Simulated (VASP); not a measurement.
## KAlO3 under changes of volume

One of the cells (11.797 Å³/atom); the others are scaled copies at fixed shape and fractional positions:

```
K Al O
1.0
     3.89262    0.00000    0.00000
     0.00000    3.89262    0.00000
     0.00000    0.00000    3.89262
K Al O
1 1 3
Direct
  0.00000 0.00000 0.00000
  0.50000 0.50000 0.50000
  0.00000 0.50000 0.50000
  0.50000 0.00000 0.50000
  0.50000 0.50000 0.00000
```

The cell comes from a database or a generator and needn't be the stable form of this composition.

* Program: VASP 6.6.1
* Functional: PBEsol
* Potentials or basis: VASP PAW PBE potentials, release 64 (K_sv, Al, O)
* Cutoff: 520 eV
* k mesh: 7 × 7 × 7
* Occupations: fermi-dirac, width 0.05 eV
* Spin: no spin polarisation

| volume (Å³/atom) | energy over the lowest point (meV/atom) | pressure (GPa) |
| --- | --- | --- |
| 10.871 | ? | ? |
| 11.103 | 0.00 | -0.8 |
| 11.334 | 2.74 | -3.3 |
| 11.797 | 18.35 | -7.7 |
| 12.028 | 30.54 | -9.5 |
| 12.259 | 45.20 | -11.1 |

Problem. What does the run at 10.871 Å³/atom give?

Solution. Energy over the lowest point 1.13 meV/atom; pressure 2.0 GPa.

Worked out: A Birch-Murnaghan fit of order 3 (a polynomial in V^(-2/3)) to the other rows has its minimum at 11.05 Å³/atom, just outside them, with B0 = V·E''(V) = 132 GPa and B' = 4.3. It gives 1.18 meV/atom at 10.871 Å³/atom, against the run's 1.13, and -dE/dV = 2.3 GPa, against 2.0.

Energies are extrapolated to zero smearing.

Caveats: the PAW data sets were made with another functional, which shifts forces and pressure a little.

Timing: 6 timed runs behind this (PBEsol equation of state; inputs of 5 atoms) took 11 to 16 s of wall time each (median 15 s), on 2 MPI ranks of Intel Xeon Platinum 8259CL (Skylake/Cascade Lake). Launch command: `mpirun -np 2 vasp_std > vasp.out`. The hosts were shared, so the times are rough.
